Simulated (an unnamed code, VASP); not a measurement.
# ZrO2 (Cubic zirconia) in two plane-wave programs

Aim: how closely do two programs agree when they are given the same cell, functional and k mesh? The cell is taken from a series of runs on this material, whose earlier steps may have relaxed, scaled, displaced or heated it; both programs get it as it stands.

Program: the unnamed code. Level of theory: plane waves, with VASP 6.6.1 beside it; LDA. Results are calculated unless marked as measured.

**1. The starting structure**

It takes space group Fm-3m (No. 225, cubic). Conventional cell: a = 5.125 Å, b = 5.125 Å, c = 5.125 Å, α = 90.00°, β = 90.00°, γ = 90.00°. O has 4 Zr at 2.22 Å nearest. Zr has 8 O at 2.22 Å nearest. Farther neighbours and most contacts between anions are not listed.

Coordinates:

```xyz
3
Lattice="0.0000 2.5625 2.5625 2.5625 0.0000 2.5625 2.5625 2.5625 0.0000" Properties=species:S:1:pos:R:3 pbc="T T T"
O     1.2813    1.2813    1.2813
O     3.8438    3.8438    3.8438
Zr    0.0000    0.0000    0.0000
```

**2. VASP: zone-centre phonons, LDA**

Second derivatives magnify differences that forces hide, and they need a tight electronic threshold.

Lines of VASP's logs that name or quote its potential files are left out.

Input file INCAR:

```
SYSTEM = ZrO2
PREC = Accurate
ENCUT = 600
EDIFF = 1E-08
NELM = 120
ISMEAR = 0
SIGMA = 0.01
LREAL = .FALSE.
ALGO = Normal
GGA = PW92
NBANDS = 18
LASPH = .TRUE.
LORBIT = 11
LWAVE = .FALSE.
LCHARG = .FALSE.
ISIF = 2
IBRION = 8
LEPSILON = .TRUE.
GGA_COMPAT = .FALSE.
EFERMI = MIDGAP
KPAR = 2
```

Input file POSCAR:

```
ZrO2
1.0
    0.0000000000      2.5625285376      2.5625285376
    2.5625285376      0.0000000000      2.5625285376
    2.5625285376      2.5625285376      0.0000000000
O Zr
2 1
Direct
    0.2500000000      0.2500000000      0.2500000000
    0.7500000000      0.7500000000      0.7500000000
    0.0000000000      0.0000000000      0.0000000000
```

Input file KPOINTS:

```
Automatic mesh
0
Gamma
8 8 8
0 0 0
```

PAW data sets: O and Zr_sv (LDA family, release 64).

On the command line:

```bash
$ mpirun -np 2 vasp_std
```

Numbers of over 12 decimals in the logs are rounded to 6 here.

The program printed:

```text
[banner, memory and clock lines left out]
running    2 mpi-ranks, on    1 nodes
 distrk:  each k-point on    1 cores,    2 groups
 distr:  one band on    1 cores,    1 groups

 POSCAR found type information on POSCAR O Zr
 POSCAR found :  2 types and       3 ions
|                                                                             |
|               ----> ADVICE to this user running VASP <----                  |
|                                                                             |
|     You enforced a specific xc type in the INCAR file but a different       |
|     [... a line on the potential file left out ...]
|     I HOPE YOU KNOW WHAT YOU ARE DOING!                                     |
|                                                                             |

 LDA part: xc-table for (Slater(with rela. corr.)+PW92), standard interpolation
 POSCAR, INCAR and KPOINTS ok, starting setup
 FFT: planning ... GRIDC
 FFT: planning ... GRID_SOFT
 FFT: planning ... GRID
 WAVECAR not read
 entering main loop
       N       E                     dE             d eps       ncg     rms          rms(c)
DAV:   1     0.200307550442E+03    0.20031E+03   -0.15653E+04  1044   0.154E+03
DAV:   2    -0.274994708073E+02   -0.22781E+03   -0.22250E+03  1320   0.377E+02
DAV:   3    -0.372701262537E+02   -0.97707E+01   -0.97353E+01  1442   0.753E+01
DAV:   4    -0.375649192673E+02   -0.29479E+00   -0.29460E+00  1462   0.992E+00
DAV:   5    -0.375689970142E+02   -0.40777E-02   -0.40776E-02  1336   0.118E+00    0.235E+01
DAV:   6    -0.315180502467E+02    0.60509E+01   -0.25845E+01  1082   0.407E+01    0.853E+00
DAV:   7    -0.313832468435E+02    0.13480E+00   -0.14550E+00  1388   0.886E+00    0.663E+00
DAV:   8    -0.313088170312E+02    0.74430E-01   -0.25009E-01  1062   0.461E+00    0.825E-01
DAV:   9    -0.313063796741E+02    0.24374E-02   -0.21552E-02  1338   0.117E+00    0.463E-01
DAV:  10    -0.313063983374E+02   -0.18663E-04   -0.35996E-03  1122   0.603E-01    0.197E-01
DAV:  11    -0.313063679703E+02    0.30367E-04   -0.93158E-04  1058   0.291E-01    0.109E-01
DAV:  12    -0.313063183671E+02    0.49603E-04   -0.20006E-04  1092   0.123E-01    0.961E-03
DAV:  13    -0.313063176674E+02    0.69965E-06   -0.37250E-06  1234   0.184E-02    0.289E-03
DAV:  14    -0.313063176270E+02    0.40407E-07   -0.49524E-07  1334   0.516E-03    0.406E-03
DAV:  15    -0.313063176002E+02    0.26829E-07   -0.80554E-08  1184   0.256E-03    0.551E-04
DAV:  16    -0.313063175995E+02    0.63437E-09   -0.44098E-09   540   0.539E-04
   1 F= -.31306318E+02 E0= -.31306318E+02  d E =0.000000E+00
 Linear response reoptimize wavefunctions to high precision
DAV:   1    -0.313063175995E+02    0.67757E-10   -0.32175E-09  1046   0.397E-04
DAV:   2    -0.313063175995E+02   -0.80945E-10   -0.10462E-10   528   0.727E-05
 Linear response G [H, r] |phi>, progress :
  Direction:   1
       N       E                     dE             d eps       ncg     rms
RMM:   1    -0.896467773011E+02   -0.89647E+02    0.70336E+02  2286   0.159E+02
RMM:   2    -0.913335877559E+02   -0.16868E+01   -0.18509E+01  1866   0.294E+01
RMM:   3    -0.930675703263E+02   -0.17340E+01   -0.11585E+01  2350   0.101E+01
RMM:   4    -0.932719877093E+02   -0.20442E+00   -0.15781E+00  2459   0.407E+00
RMM:   5    -0.933223018677E+02   -0.50314E-01   -0.29010E-01  2458   0.158E+00
RMM:   6    -0.933298410228E+02   -0.75392E-02   -0.35918E-02  2464   0.674E-01
RMM:   7    -0.933313061939E+02   -0.14652E-02    0.40605E-02  2391   0.268E-01
RMM:   8    -0.933315192542E+02   -0.21306E-03    0.18850E-01  2420   0.131E-01
RMM:   9    -0.933321640126E+02   -0.64476E-03    0.66981E-02  2427   0.654E-02
RMM:  10    -0.933324573105E+02   -0.29330E-03    0.63866E-02  2426   0.351E-02
RMM:  11    -0.933324057658E+02    0.51545E-04    0.31811E-02  2396   0.188E-02
RMM:  12    -0.933323893534E+02    0.16412E-04    0.14151E-02  2366   0.105E-02
RMM:  13    -0.933323909256E+02   -0.15722E-05    0.79282E-03  2271   0.594E-03
RMM:  14    -0.933323862468E+02    0.46788E-05    0.29206E-03  2157   0.343E-03
RMM:  15    -0.933323834373E+02    0.28096E-05    0.18991E-03  2008   0.202E-03
RMM:  16    -0.933323798978E+02    0.35395E-05    0.53874E-04  1849   0.121E-03
RMM:  17    -0.933323781303E+02    0.17676E-05    0.46194E-04  1692   0.750E-04
RMM:  18    -0.933323766642E+02    0.14660E-05    0.77504E-05  1594   0.483E-04
RMM:  19    -0.933323759306E+02    0.73357E-06    0.12006E-04  1538   0.327E-04
RMM:  20    -0.933323753970E+02    0.53363E-06    0.94282E-07  1455   0.237E-04
RMM:  21    -0.933323747133E+02    0.68375E-06    0.36076E-05  1366   0.183E-04
RMM:  22    -0.933323746582E+02    0.55064E-07   -0.25029E-05  1311   0.154E-04
RMM:  23    -0.933323747219E+02   -0.63746E-07   -0.28761E-06  1281   0.135E-04
RMM:  24    -0.933323748255E+02   -0.10352E-06   -0.15559E-05  1231   0.125E-04
[...]
RMM:   8    -0.514421579355E+00   -0.76233E-06   -0.35068E-05  1922   0.426E-03
RMM:   9    -0.514421764888E+00   -0.18553E-06   -0.18696E-05  1897   0.213E-03
RMM:  10    -0.514421837959E+00   -0.73071E-07   -0.14134E-05  1831   0.111E-03
RMM:  11    -0.514421855882E+00   -0.17923E-07   -0.68636E-06  1738   0.575E-04
RMM:  12    -0.514421864436E+00   -0.85538E-08   -0.44328E-06  1585   0.315E-04
[...]
RMM:   3    -0.461476877850E+00    0.80137E-02   -0.18623E-02  3912   0.809E-01    0.548E-01
RMM:   4    -0.469720930900E+00   -0.82441E-02   -0.10055E-02  3985   0.775E-01    0.115E-01
RMM:   5    -0.473092361992E+00   -0.33714E-02   -0.34381E-03  4514   0.269E-01    0.310E-02
RMM:   6    -0.473498338003E+00   -0.40598E-03   -0.77466E-04  4698   0.110E-01    0.212E-02
RMM:   7    -0.473906310252E+00   -0.40797E-03   -0.16771E-04  4635   0.522E-02    0.409E-03
RMM:   8    -0.473806437214E+00    0.99873E-04   -0.10697E-04  4706   0.239E-02    0.365E-03
RMM:   9    -0.473831291993E+00   -0.24855E-04   -0.70847E-05  4869   0.121E-02    0.154E-03
RMM:  10    -0.473842917987E+00   -0.11626E-04   -0.42307E-05  4974   0.568E-03    0.923E-04
RMM:  11    -0.473853995693E+00   -0.11078E-04   -0.25553E-05  4826   0.306E-03    0.297E-04
RMM:  12    -0.473855383026E+00   -0.13873E-05   -0.16501E-05  4922   0.165E-03    0.502E-05
RMM:  13    -0.473855178042E+00    0.20498E-06   -0.95948E-06  4347   0.810E-04    0.385E-05
RMM:  14    -0.473855107371E+00    0.70671E-07   -0.61441E-06  4281   0.424E-04    0.976E-06
 change of polarisation eV/A/(eV/A) component  2 :     0.004     0.908    -0.004
 dielectric tensor                  component  2 :     0.023     5.882    -0.022
 Linear response to external field, progress :
  Direction:   3
       N       E                     dE             d eps       ncg     rms          rms(c)
RMM:   1    -0.451278367236E+00   -0.45128E+00   -0.19459E+00  4683   0.401E+00
RMM:   2    -0.469483429521E+00   -0.18205E-01   -0.36565E-02  3958   0.885E-01    0.991E-01
RMM:   3    -0.461477033777E+00    0.80064E-02   -0.18665E-02  3899   0.809E-01    0.548E-01
RMM:   4    -0.469721309261E+00   -0.82443E-02   -0.10006E-02  3977   0.775E-01    0.115E-01
RMM:   5    -0.473085877129E+00   -0.33646E-02   -0.34505E-03  4505   0.268E-01    0.311E-02
RMM:   6    -0.473500356303E+00   -0.41448E-03   -0.76967E-04  4686   0.109E-01    0.212E-02
RMM:   7    -0.473904162542E+00   -0.40381E-03   -0.23317E-04  4625   0.520E-02    0.402E-03
RMM:   8    -0.473806570147E+00    0.97592E-04   -0.11707E-04  4694   0.239E-02    0.368E-03
RMM:   9    -0.473831079911E+00   -0.24510E-04   -0.94201E-05  4869   0.121E-02    0.156E-03
RMM:  10    -0.473842695039E+00   -0.11615E-04   -0.55946E-05  4971   0.567E-03    0.962E-04
RMM:  11    -0.473854380890E+00   -0.11686E-04   -0.33613E-05  4817   0.306E-03    0.241E-04
RMM:  12    -0.473855315316E+00   -0.93443E-06   -0.22396E-05  4926   0.161E-03    0.410E-05
RMM:  13    -0.473855247195E+00    0.68121E-07   -0.12771E-05  4358   0.789E-04    0.311E-05
RMM:  14    -0.473855163287E+00    0.83907E-07   -0.82604E-06  4325   0.417E-04    0.140E-05
RMM:  15    -0.473855000238E+00    0.16305E-06   -0.47378E-06  3397   0.221E-04    0.135E-05
RMM:  16    -0.473855127156E+00   -0.12692E-06   -0.31012E-06  3047   0.128E-04    0.735E-06
 change of polarisation eV/A/(eV/A) component  3 :     0.001     0.005     0.908
 dielectric tensor                  component  3 :     0.006     0.027     5.882
 Linear response DOF=           2
 Linear response progress:
  Degree of freedom:   1/  2
       N       E                     dE             d eps       ncg     rms          rms(c)
RMM:   1    -0.371297393105E+00   -0.37130E+00    0.16680E-01  7649   0.351E+00
RMM:   2    -0.358097803756E+00    0.13200E-01   -0.11435E-02  6249   0.690E-01    0.189E-01
RMM:   3    -0.359475238285E+00   -0.13774E-02   -0.21040E-03  6717   0.244E-01    0.101E-01
RMM:   4    -0.361222911790E+00   -0.17477E-02   -0.82173E-04  6656   0.169E-01    0.210E-02
RMM:   5    -0.361315513596E+00   -0.92602E-04   -0.32530E-04  7852   0.601E-02    0.614E-03
RMM:   6    -0.361353657572E+00   -0.38144E-04   -0.44750E-05  8172   0.222E-02    0.392E-03
RMM:   7    -0.361335495356E+00    0.18162E-04   -0.94198E-06  7910   0.104E-02    0.125E-03
RMM:   8    -0.361348332841E+00   -0.12837E-04   -0.26329E-06  8108   0.486E-03    0.582E-04
RMM:   9    -0.361353585743E+00   -0.52529E-05   -0.34108E-06  8409   0.242E-03    0.176E-04
RMM:  10    -0.361353886703E+00   -0.30096E-06   -0.21405E-06  8540   0.114E-03    0.789E-05
RMM:  11    -0.361353337585E+00    0.54912E-06    0.36690E-08  8619   0.574E-04    0.363E-05
RMM:  12    -0.361353331572E+00    0.60125E-08   -0.64703E-07  8672   0.294E-04    0.214E-05
RMM:  13    -0.361353545034E+00   -0.21346E-06    0.38202E-08  8458   0.160E-04    0.495E-06
RMM:  14    -0.361353517257E+00    0.27777E-07   -0.65300E-08  8801   0.855E-05    0.500E-06
RMM:  15    -0.361353542930E+00   -0.25673E-07    0.16203E-08  8526   0.465E-05    0.125E-06
RMM:  16    -0.361353548919E+00   -0.59895E-08   -0.27584E-08  8412   0.258E-05    0.737E-07
 first order change of Fermi-energy   0.22256E-04
 force on displaced ion       1 direction 1 :  -9.195  -0.000  -0.000
 Born effective charge ion    1 direction 1 :  -2.865   0.000   0.000
 Linear response progress:
  Degree of freedom:   2/  2
       N       E                     dE             d eps       ncg     rms          rms(c)
RMM:   1    -0.709764538032E+00   -0.70976E+00    0.18248E+00  2626   0.121E+01
RMM:   2    -0.670531747979E+00    0.39233E-01   -0.97035E-02  3296   0.215E+00    0.196E-01
RMM:   3    -0.672057413914E+00   -0.15257E-02   -0.29725E-02  3749   0.639E-01    0.737E-02
RMM:   4    -0.673662619087E+00   -0.16052E-02   -0.87978E-03  4866   0.271E-01    0.456E-02
RMM:   5    -0.673986680067E+00   -0.32406E-03   -0.64373E-04  4812   0.954E-02    0.164E-02
RMM:   6    -0.673969431932E+00    0.17248E-04   -0.13211E-04  4907   0.428E-02    0.229E-03
RMM:   7    -0.673953088212E+00    0.16344E-04   -0.31760E-05  5066   0.189E-02    0.171E-03
RMM:   8    -0.673952321293E+00    0.76692E-06   -0.25500E-05  4994   0.953E-03    0.123E-03
RMM:   9    -0.673953720782E+00   -0.13995E-05   -0.88974E-06  4931   0.540E-03    0.474E-04
RMM:  10    -0.673955474761E+00   -0.17540E-05   -0.45105E-06  5078   0.319E-03    0.132E-04
RMM:  11    -0.673954953470E+00    0.52129E-06   -0.39146E-06  5287   0.205E-03    0.143E-04
RMM:  12    -0.673955369123E+00   -0.41565E-06   -0.22958E-06  5287   0.130E-03    0.134E-04
RMM:  13    -0.673954420903E+00    0.94822E-06   -0.19094E-06  4933   0.924E-04    0.143E-04
 first order change of Fermi-energy   0.30636E-04
 force on displaced ion       3 direction 1 :  -3.489   0.000   0.000
 Born effective charge ion    3 direction 1 :   5.729   0.000   0.000
 Born effective charges drift removed
 Linear response finished
```

Hardware: 2 MPI ranks of Intel Xeon Platinum 8375C at 2.90GHz (Ice Lake), shared host.

(Continued in part 2 of 2.)

[Lines on the potential files, build, host, timing and source positions are cut from VASP's logs without a mark.]

[Logs are printed without paths, hosts, clocks, repeated set-up lines and the standing remarks that a program may print on its own settings, such as how far it seeks lower states.]

[Hosts, paths, dates, database ids (printed as entryN), source tags and the programs' standing remarks are cut or masked in the printed files.]

[VASP runs that did not converge can be left out without a line of their own.]
